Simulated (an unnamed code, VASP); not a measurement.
# Si: VASP beside the unnamed code

```
CELL_PARAMETERS angstrom
2.48952 0.00000 0.00000
-1.24476 2.15598 0.00000
0.00000 0.00000 2.46635
ATOMIC_POSITIONS crystal
Si 0.00000 0.00000 0.00000
```

Change from the starting cell: strain -0.050 along x and y, +0.000 along z, atoms carried along.

Alike in both runs: task single point; functional LDA; k mesh 21 × 21 × 20; occupations gaussian, width 0.15 eV; no spin polarisation.

|  | VASP | unnamed code |
| --- | --- | --- |
| version | VASP 6.6.1 | unnamed code |
| potentials or method | VASP PAW LDA potentials, release 64 (Si), cutoff 520 eV | scalar-relativistic, plane waves, PAW |
| valence electrons in the cell | 4 | 4 |

The unnamed code gave:

```
gap on the k mesh at the Fermi level (eV)                     : none
pressure (GPa)                                                : 13.5
traceless stress, the component that is largest in VASP (GPa) : -10.53
```

Estimate VASP's values.

gap on the k mesh at the Fermi level (eV): none; pressure (GPa): 13.7; traceless stress, the component that is largest in VASP (GPa): -10.48.

LDA's correlation is that of Perdew and Zunger in VASP and of Perdew and Wang (1992) in the unnamed code. A gap of «none» marks a metal or a gap that the smearing closes.
